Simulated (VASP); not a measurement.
# EuN (Fm-3m) in VASP: notebook

The runs below take EuN through single point, with PBEsol.

Program: VASP 6.6.1. These are calculated values, not measurements. Logs are shortened: lines on timing, memory, paths and dates and some standing lists are left out, and cuts for length are marked.

## 1. The cell of the first run

Symmetry: Fm-3m, No. 225, cubic system. The conventional cell has a = 5.014 Å, b = 5.014 Å, c = 5.014 Å, α = 90.00°, β = 90.00°, γ = 90.00°. Within 3.3 Å of Eu (site symmetry m-3m) lie 6 N at 2.51 Å. N (site symmetry m-3m) has 6 Eu at 2.51 Å within 3.3 Å.

## 2. Single point, PBEsol, collinear spin, ferromagnetic start

Contents of INCAR:

```
PREC     = Accurate       # precision mode
ENCUT    = 600            # plane-wave cutoff, eV
EDIFF    = 1E-6           # SCF threshold, eV
ISMEAR   = -1             # smearing method
SIGMA    = 0.01           # smearing width, eV
LREAL    = F              # projectors in reciprocal space
LASPH    = T              # aspherical terms in the spheres
NELM     = 200            # most SCF steps
ALGO     = Normal         # electronic algorithm
ISIF     = 2              # what is computed and relaxed
LWAVE    = F              # write WAVECAR
LCHARG   = F              # write CHGCAR
ISPIN    = 2              # spin polarisation
MAGMOM   = 9.1 0          # initial moments
LORBIT   = 11             # projections on sites
LMAXMIX  = 6              # l up to which the mixer works
GGA      = PS             # functional
NBANDS   = 22             # bands
GGA_COMPAT= F
```

Contents of KPOINTS:

```
regular mesh
0
Gamma
  5 5 5
```

Contents of POSCAR:

```
EuN
1.0
    0.0000000000      2.5070000000      2.5070000000
    2.5070000000      0.0000000000      2.5070000000
    2.5070000000      2.5070000000      0.0000000000
Eu N
1 1
Direct
    0.0000000000      0.0000000000      0.0000000000
    0.5000000000      0.5000000000      0.5000000000
```

Potentials or basis: VASP PAW PBE potentials, release 64 (Eu, N).

Started as:

```console
$ cat potpaw_PBE.64/Eu/POTCAR potpaw_PBE.64/N/POTCAR > POTCAR
$ mpirun -np 1 vasp_std > vasp.out
```

OUTCAR:

```text
PREC = Accurate
   ENCUT = 600
   EDIFF = 1E-6
   ISMEAR = -1
   LREAL = F
   LASPH = T
   NELM = 200
   ISIF = 2
   ISPIN = 2
   LORBIT = 11
   GGA = PS

 ion  position               nearest neighbor table
   1  0.000  0.000  0.000-   2 2.51   2 2.51   2 2.51   2 2.51   2 2.51   2 2.51
   2  0.500  0.500  0.500-   1 2.51   1 2.51   1 2.51   1 2.51   1 2.51   1 2.51

  LATTYP: Found a face centered cubic cell.
 ALAT       =     5.0140000000

  Lattice vectors:

 A1 = (   0.0000000000,   2.5070000000,   2.5070000000)
 A2 = (   2.5070000000,   0.0000000000,   2.5070000000)
 A3 = (   2.5070000000,   2.5070000000,   0.0000000000)

Analysis of symmetry for initial positions (statically):
=====================================================================
 Subroutine PRICEL returns:
 Original cell was already a primitive cell.

 Routine SETGRP: Setting up the symmetry group for a
 face centered cubic supercell.

 Subroutine GETGRP returns: Found 48 space group operations
 (whereof 48 operations were pure point group operations)
 out of a pool of 48 trial point group operations.

The static configuration has the point symmetry O_h .

Analysis of symmetry for dynamics (positions and initial velocities):
=====================================================================
 Subroutine PRICEL returns:
 Original cell was already a primitive cell.

 Routine SETGRP: Setting up the symmetry group for a
 face centered cubic supercell.

 Subroutine GETGRP returns: Found 48 space group operations
 (whereof 48 operations were pure point group operations)
 out of a pool of 48 trial point group operations.

The dynamic configuration has the point symmetry O_h .

Analysis of structural, dynamic, and magnetic symmetry:
=====================================================================
 Subroutine PRICEL returns:
 Original cell was already a primitive cell.

 Routine SETGRP: Setting up the symmetry group for a
 face centered cubic supercell.

 Subroutine GETGRP returns: Found 48 space group operations
 (whereof 48 operations were pure point group operations)
 out of a pool of 48 trial point group operations.

The overall configuration has the point symmetry O_h .

 Subroutine INISYM returns: Found 48 space group operations
 (whereof 48 operations are pure point group operations),
 and found     1 'primitive' translations

----------------------------------------------------------------------------------------

                                     Primitive cell

  volume of cell :      31.5132

  direct lattice vectors                    reciprocal lattice vectors
     0.000000000  2.507000000  2.507000000    -0.199441564  0.199441564  0.199441564
     2.507000000  0.000000000  2.507000000     0.199441564 -0.199441564  0.199441564
     2.507000000  2.507000000  0.000000000     0.199441564  0.199441564 -0.199441564

  length of vectors
     3.545433401  3.545433401  3.545433401     0.345442921  0.345442921  0.345442921

  position of ions in fractional coordinates (direct lattice)
     0.000000000  0.000000000  0.000000000
     0.500000000  0.500000000  0.500000000

  ion indices of the primitive-cell ions
   primitive index   ion index
                 1           1
                 2           2

----------------------------------------------------------------------------------------

 KPOINTS: regular mesh

Automatic generation of k-mesh.
 Grid dimensions read from file:
 generate k-points for:    5    5    5

 Generating k-lattice:

  Cartesian coordinates                     Fractional coordinates (reciprocal lattice)
    -0.039888313  0.039888313  0.039888313     0.200000000  0.000000000  0.000000000
     0.039888313 -0.039888313  0.039888313     0.000000000  0.200000000  0.000000000
     0.039888313  0.039888313 -0.039888313     0.000000000  0.000000000  0.200000000

  Length of vectors
     0.069088584  0.069088584  0.069088584

  Shift w.r.t. Gamma in fractional coordinates (k-lattice)
     0.000000000  0.000000000  0.000000000

 Subroutine IBZKPT returns following result:
 ===========================================

 Found     10 irreducible k-points:

 Following reciprocal coordinates:
            Coordinates               Weight
  0.000000  0.000000  0.000000      1.000000
  0.200000  0.000000  0.000000      8.000000
  0.400000  0.000000  0.000000      8.000000
  0.200000  0.200000  0.000000      6.000000
  0.400000  0.200000  0.000000     24.000000
 -0.400000  0.200000  0.000000     24.000000
 -0.200000  0.200000  0.000000     12.000000
  0.400000  0.400000  0.000000      6.000000
 -0.400000  0.400000  0.000000     12.000000
 -0.400000  0.400000  0.200000     24.000000
   k-points           NKPTS =     10   k-points in BZ     NKDIM =     10   number of bands    NBANDS=     22
   number of dos      NEDOS =    301   number of ions     NIONS =      2
   total plane-waves  NPLWV =  21952
   dimension x,y,z NGX =    28 NGY =   28 NGZ =   28
   dimension x,y,z NGXF=    56 NGYF=   56 NGZF=   56
   ions per type =               1   1
   NGX,Y,Z   is equivalent  to a cutoff of  13.13, 13.13, 13.13 a.u.
   NGXF,Y,Z  is equivalent  to a cutoff of  26.26, 26.26, 26.26 a.u.
 SYSTEM =  unknown system
   PREC   = accura    normal or accurate (medium, high low for compatibility)
   ISTART =      0    job   : 0-new  1-cont  2-samecut
   ICHARG =      2    charge: 1-file 2-atom 10-const
   ISPIN  =      2    spin polarized calculation?
   LNONCOLLINEAR =      F non collinear calculations
   LSORBIT =      F    spin-orbit coupling
   LASPH  =      T    aspherical Exc in radial PAW
   ENCUT  =  600.0 eV  44.10 Ry    6.64 a.u.   7.08  7.08  7.08*2*pi/ulx,y,z
   NELM   =    200;   NELMIN=  2; NELMDL= -5     # of ELM steps
   EDIFF  = 0.1E-05   stopping-criterion for ELM
   LREAL  =      F    real-space projection
   EDIFFG = 0.1E-04   stopping-criterion for IOM
   NSW    =      0    number of steps for IOM
   IBRION =     -1    ionic relax: 0-MD 1-quasi-New 2-CG
   NFREE  =      0    steps in history (QN), initial steepest desc. (CG)
   ISIF   =      2    stress and relaxation
   ISYM   =      2    0-nonsym 1-usesym 2-fastsym
   POTIM  = 0.5000    time-step for ionic-motion
   TEBEG  =    0.0;   TEEND  =   0.0 temperature during run
   PSTRESS=    0.0 pullay stress
   NELECT =      22.0000    total number of electrons
   NUPDOWN=      -1.0000    fix difference up-down
   EMIN   =  10.00;   EMAX   =-10.00  energy-range for DOS
   EFERMI =   0.00;   METHOD = LEGACY
   ISMEAR =    -1;   SIGMA  =   0.01  broadening in eV -4-tet -1-fermi 0-gaus
   EFERMI_NEDOS =   21; number of points for ismear=-14 and -15
   IALGO  =     38    algorithm
   IMIX   =      4    mixing-type and parameters
     AMIX     =   0.40;   BMIX     =  1.00
     AMIX_MAG =   1.60;   BMIX_MAG =  1.00
  volume/ion in A,a.u.               =      15.76       106.33
  Fermi-wavevector in a.u.,A,eV,Ry     =   1.452283  2.744418 28.696418  2.109127
  Thomas-Fermi vector in A             =   2.569683
   LORBIT       =     11    0 simple, 1 ext, 2 COOP (PROOUT), +10 PAW based schemes
   GGA     = PS    functional components
   LHFCALC =     F    Hartree Fock is set to
   AEXX    =    0.0000 exact exchange contribution
   IVDW    =     0    specifies the selected vdW correction
   LEPSILON=     F    determine dielectric tensor
   LRPA    =     F    only Hartree local field effects (RPA)
 spin polarized calculation
  energy-cutoff  :      600.00
  volume of cell :       31.51
 maximum number of plane-waves:      1073
   NGX = 15   NGY = 15   NGZ = 15

 number of electron      22.0000002 magnetization       5.9997833

 Free energy of the ion-electron system (eV)
  ---------------------------------------------------
  ext. energy  EPLUGINS =         0.00000000
  ---------------------------------------------------
  free energy    TOTEN  =       -22.61806780 eV

  energy without entropy =      -22.61570585  energy(sigma->0) =      -22.61688683

 E-fermi :   3.2600     XC(G=0): -11.6902

 val. band max:        3.2451601046   @ k =   0.4000   0.2000   0.0000
 cond. band min:       3.2692510800   @ k =  -0.4000   0.4000   0.2000
 fundamental gap:      0.0240909754
 Fermi energy:         3.2599620786

 spin component 1

 k-point     1 :       0.0000    0.0000    0.0000
  band No.  band energies     occupation
      1     -37.2284      1.00000
      2     -15.3093      1.00000
      3     -15.3093      1.00000
      4     -15.3093      1.00000
      5      -9.0552      1.00000
      6       1.9852      1.00000
[... 14 lines left out ...]
     21       8.7249      0.00000
     22      14.4254      0.00000
[... 201 lines left out ...]
 k-point    10 :      -0.4000    0.4000    0.2000
  band No.  band energies     occupation
      1     -37.0835      1.00000
      2     -16.2593      1.00000
      3     -15.9025      1.00000
      4     -15.6715      1.00000
      5      -8.0868      1.00000
      6       1.0792      1.00000
[... 14 lines left out ...]
     21      15.2958      0.00000
     22      16.1609      0.00000
 Fermi energy:         3.2599620786

 spin component 2

 k-point     1 :       0.0000    0.0000    0.0000
  band No.  band energies     occupation
      1     -34.4462      1.00000
      2     -13.2230      1.00000
      3     -13.2230      1.00000
      4     -13.2230      1.00000
      5      -9.4385      1.00000
      6       2.7308      1.00000
[... 14 lines left out ...]
     21       9.6078      0.00000
     22      15.5635      0.00000
[... 202 lines left out ...]
  band No.  band energies     occupation
      1     -34.2616      1.00000
      2     -14.4720      1.00000
      3     -13.9490      1.00000
      4     -13.6933      1.00000
      5      -8.3851      1.00000
      6       1.0952      1.00000
[... 14 lines left out ...]
     21      16.1106      0.00000
     22      16.9985      0.00000

------------------------ aborting loop because EDIFF is reached ----------------------------------------

  FORCE on cell =-STRESS in cart. coord.  units (eV):
  Direction    XX          YY          ZZ          XY          YZ          ZX
  --------------------------------------------------------------------------------------
  -------------------------------------------------------------------------------------
  Total       -0.6859646     -0.6859646     -0.6859646      0.0000000     -0.0000000     -0.0000000
  in kB      -34.8754081    -34.8754081    -34.8754081      0.0000000     -0.0000000     -0.0000000
  external PRESSURE =     -34.8754081 kB  Pullay stress =       0.0000000 kB

 VOLUME and BASIS-vectors are now :
 -----------------------------------------------------------------------------
  energy-cutoff  :      600.00
  volume of cell :       31.51
      direct lattice vectors                 reciprocal lattice vectors
     0.000000000  2.507000000  2.507000000    -0.199441564  0.199441564  0.199441564
     2.507000000  0.000000000  2.507000000     0.199441564 -0.199441564  0.199441564
     2.507000000  2.507000000  0.000000000     0.199441564  0.199441564 -0.199441564

 POSITION                                       TOTAL-FORCE (eV/Angst)
 -----------------------------------------------------------------------------------
      0.00000      0.00000      0.00000        -0.000000      0.000000      0.000000
      2.50700      2.50700      2.50700         0.000000     -0.000000     -0.000000
 -----------------------------------------------------------------------------------
    total drift:                                0.000000      0.000000      0.000000

  FREE ENERGIE OF THE ION-ELECTRON SYSTEM (eV)
  ---------------------------------------------------
  free  energy   TOTEN  =       -22.6180677999 eV

  energy  without entropy=      -22.6157058537  energy(sigma->0) =      -22.61688683

 total charge

# of ion       s       p       d       f       tot
--------------------------------------------------
    1        2.049   5.740   0.570   6.283  14.642
    2        1.252   2.328   0.000   0.000   3.581
--------------------------------------------------
tot          3.301   8.068   0.570   6.283  18.222

 magnetization (x)

# of ion       s       p       d       f       tot
--------------------------------------------------
    1       -0.007  -0.093   0.099   6.151   6.150
    2       -0.016  -0.306   0.000   0.000  -0.322
--------------------------------------------------
tot         -0.022  -0.399   0.099   6.151   5.828
```

Wall time 33 s (1 thread of Intel Xeon 6975P-C (Granite Rapids), shared host); peak memory 0.19 GiB.

Results:

```yaml
Free_energy: -22.6181 eV
Pressure: -3.5 GPa
Band_gap_on_the_k_mesh: zero (filled and empty bands overlap)
Net_moment: 6.00 μB per cell
Site_moments: Eu +6.15; N -0.32 μB
Valence_electrons_inside_the_program's_atomic_spheres: Eu 14.64; N 3.58
```

Caveat: the k points lie up to 0.43 Å⁻¹ apart, too coarse for converged energies and pressures of a metal; the PAW data sets were made with another functional, which shifts forces and pressure a little; spin-orbit coupling is left out, which moves the levels of the heavy elements; a cell with one magnetic atom can't hold antiferromagnetic order, which such compounds often take; semilocal functionals describe open f shells poorly, which spoils levels, moments and volumes.

## 3. Single point, PBEsol, collinear spin, ferromagnetic start

Contents of INCAR:

```
SYSTEM = EuN
  PREC = Accurate
  ENCUT = 600
  EDIFF = 1E-6
  ISMEAR = -1
  SIGMA = 0.01
  LREAL = .False.
  LASPH = .True.
  NELM = 200
  ALGO = Normal
  ISIF = 2
  LWAVE = .False.
  LCHARG = .False.
  ISPIN = 2
  MAGMOM = 9.1 0
  LORBIT = 11
  LMAXMIX = 6
  GGA = PS
  NBANDS = 22
  GGA_COMPAT = .False.
```

Contents of KPOINTS:

```
Automatic mesh
0
Gamma
  5 5 5
  0 0 0
```

POSCAR is that of step 2.

Potentials or basis: VASP PAW PBE potentials, release 64 (Eu, N).

Started as:

```console
$ cat potpaw_PBE.64/Eu/POTCAR potpaw_PBE.64/N/POTCAR > POTCAR
$ mpirun -np 1 vasp_std > vasp.out
```

OUTCAR:

```text
SYSTEM = EuN
   PREC = Accurate
   ENCUT = 600
   EDIFF = 1E-6
   ISMEAR = -1
   LREAL = .False.
   LASPH = .True.
   NELM = 200
   ISIF = 2
   ISPIN = 2
   LORBIT = 11
   GGA = PS

 ion  position               nearest neighbor table
   1  0.000  0.000  0.000-   2 2.51   2 2.51   2 2.51   2 2.51   2 2.51   2 2.51
   2  0.500  0.500  0.500-   1 2.51   1 2.51   1 2.51   1 2.51   1 2.51   1 2.51

  LATTYP: Found a face centered cubic cell.
[... 700 lines left out ...]
  external PRESSURE =     -34.8754081 kB  Pullay stress =       0.0000000 kB

 VOLUME and BASIS-vectors are now :
 -----------------------------------------------------------------------------
  energy-cutoff  :      600.00
  volume of cell :       31.51
      direct lattice vectors                 reciprocal lattice vectors
     0.000000000  2.507000000  2.507000000    -0.199441564  0.199441564  0.199441564
     2.507000000  0.000000000  2.507000000     0.199441564 -0.199441564  0.199441564
     2.507000000  2.507000000  0.000000000     0.199441564  0.199441564 -0.199441564

 POSITION                                       TOTAL-FORCE (eV/Angst)
 -----------------------------------------------------------------------------------
      0.00000      0.00000      0.00000        -0.000000      0.000000      0.000000
      2.50700      2.50700      2.50700         0.000000     -0.000000     -0.000000
 -----------------------------------------------------------------------------------
    total drift:                                0.000000      0.000000      0.000000

  FREE ENERGIE OF THE ION-ELECTRON SYSTEM (eV)
  ---------------------------------------------------
  free  energy   TOTEN  =       -22.6180677999 eV

  energy  without entropy=      -22.6157058537  energy(sigma->0) =      -22.61688683

 total charge

# of ion       s       p       d       f       tot
--------------------------------------------------
    1        2.049   5.740   0.570   6.283  14.642
    2        1.252   2.328   0.000   0.000   3.581
--------------------------------------------------
tot          3.301   8.068   0.570   6.283  18.222

 magnetization (x)

# of ion       s       p       d       f       tot
--------------------------------------------------
    1       -0.007  -0.093   0.099   6.151   6.150
    2       -0.016  -0.306   0.000   0.000  -0.322
--------------------------------------------------
tot         -0.022  -0.399   0.099   6.151   5.828
```

stdout:

```text
POSCAR found type information on POSCAR EuN
 POSCAR found :  2 types and       2 ions
 scaLAPACK will be used
 -----------------------------------------------------------------------------
|                                                                             |
|                                                                             |
|     You enforced a specific xc type in the INCAR file but a different       |
|     I HOPE YOU KNOW WHAT YOU ARE DOING!                                     |
|                                                                             |
 -----------------------------------------------------------------------------

 LDA part: xc-table for (Slater+PW92), standard interpolation
 POSCAR, INCAR and KPOINTS ok, starting setup
 FFT: planning ... GRIDC
 FFT: planning ... GRID_SOFT
 FFT: planning ... GRID
 WAVECAR not read
 entering main loop
```

It took 27 s on 1 thread of Intel Xeon 6975P-C (Granite Rapids), shared host; peak memory 0.18 GiB.

What came out:

| Quantity | Value |
| --- | --- |
| Free energy | -22.6181 eV |
| Pressure | -3.5 GPa |
| Band gap on the k mesh | zero (filled and empty bands overlap) |
| Net moment | 6.00 μB per cell |
| Site moments | Eu +6.15; N -0.32 μB |
| Valence electrons inside the program's atomic spheres | Eu 14.64; N 3.58 |

Caveat: the k points lie up to 0.43 Å⁻¹ apart, too coarse for converged energies and pressures of a metal; the PAW data sets were made with another functional, which shifts forces and pressure a little; spin-orbit coupling is left out, which moves the levels of the heavy elements; a cell with one magnetic atom can't hold antiferromagnetic order, which such compounds often take; semilocal functionals describe open f shells poorly, which spoils levels, moments and volumes. The state reached can hang on the start; a lower one may exist.
